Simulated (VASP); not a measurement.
Input of a VASP 6.6.1 run:

File INCAR:

```
SYSTEM = CsGeI3
ALGO = Fast
EDIFF = 1E-6
ENCUT = 520
GGA = CA
ISIF = 2
ISMEAR = 0
LASPH = .True.
LCHARG = .False.
LREAL = .False.
LWAVE = .False.
NBANDS = 30
NELM = 100
PREC = Accurate
SIGMA = 0.05
```

Contents of KPOINTS:

```
k-points
0
Gamma
  6 6 6
  0 0 0
```

POSCAR

```
CsGeI3
1.0
    4.1790992358      2.4128040687      3.5366000000
   -4.1790992358      2.4128040687      3.5366000000
    0.0000000000     -4.8256081375      3.5366000000
Cs Ge I
1 1 3
Direct
    0.0100000000      0.0100000000      0.0100000000
    0.5394300000      0.5394300000      0.5394300000
    0.5069300000      0.9987400000      0.5069300000
    0.5069300000      0.5069300000      0.9987400000
    0.9987400000      0.5069300000      0.5069300000
```

Potentials or basis: VASP PAW LDA potentials, release 64 (Cs_sv, Ge_d, I).

The run is started by

```bash
$ cat potpaw_LDA.64/Cs_sv/POTCAR potpaw_LDA.64/Ge_d/POTCAR potpaw_LDA.64/I/POTCAR > POTCAR
$ mpirun -np 1 vasp_std > vasp.out
```

Task: Estimate the largest force.

Result: 0.068 eV/Å.

Task: What does it give for the band gap on the k mesh?

Result: 0.77 eV, direct.

Forces on the atoms (eV/Å):
```
Cs   0.000  0.000  0.005
Ge   0.000  0.000 -0.054
I   -0.057  0.033  0.016
I    0.000 -0.066  0.016
I    0.057  0.033  0.016
```

Caveat: spin-orbit coupling is left out, which moves the levels of the heavy elements. A k mesh can miss the band edges.

Timing: the LDA single point behind this (5 atoms in its input) took 2.8 min on one MPI rank of Intel Xeon Platinum 8259CL (Skylake/Cascade Lake). The host was shared with other jobs, which can slow a run.
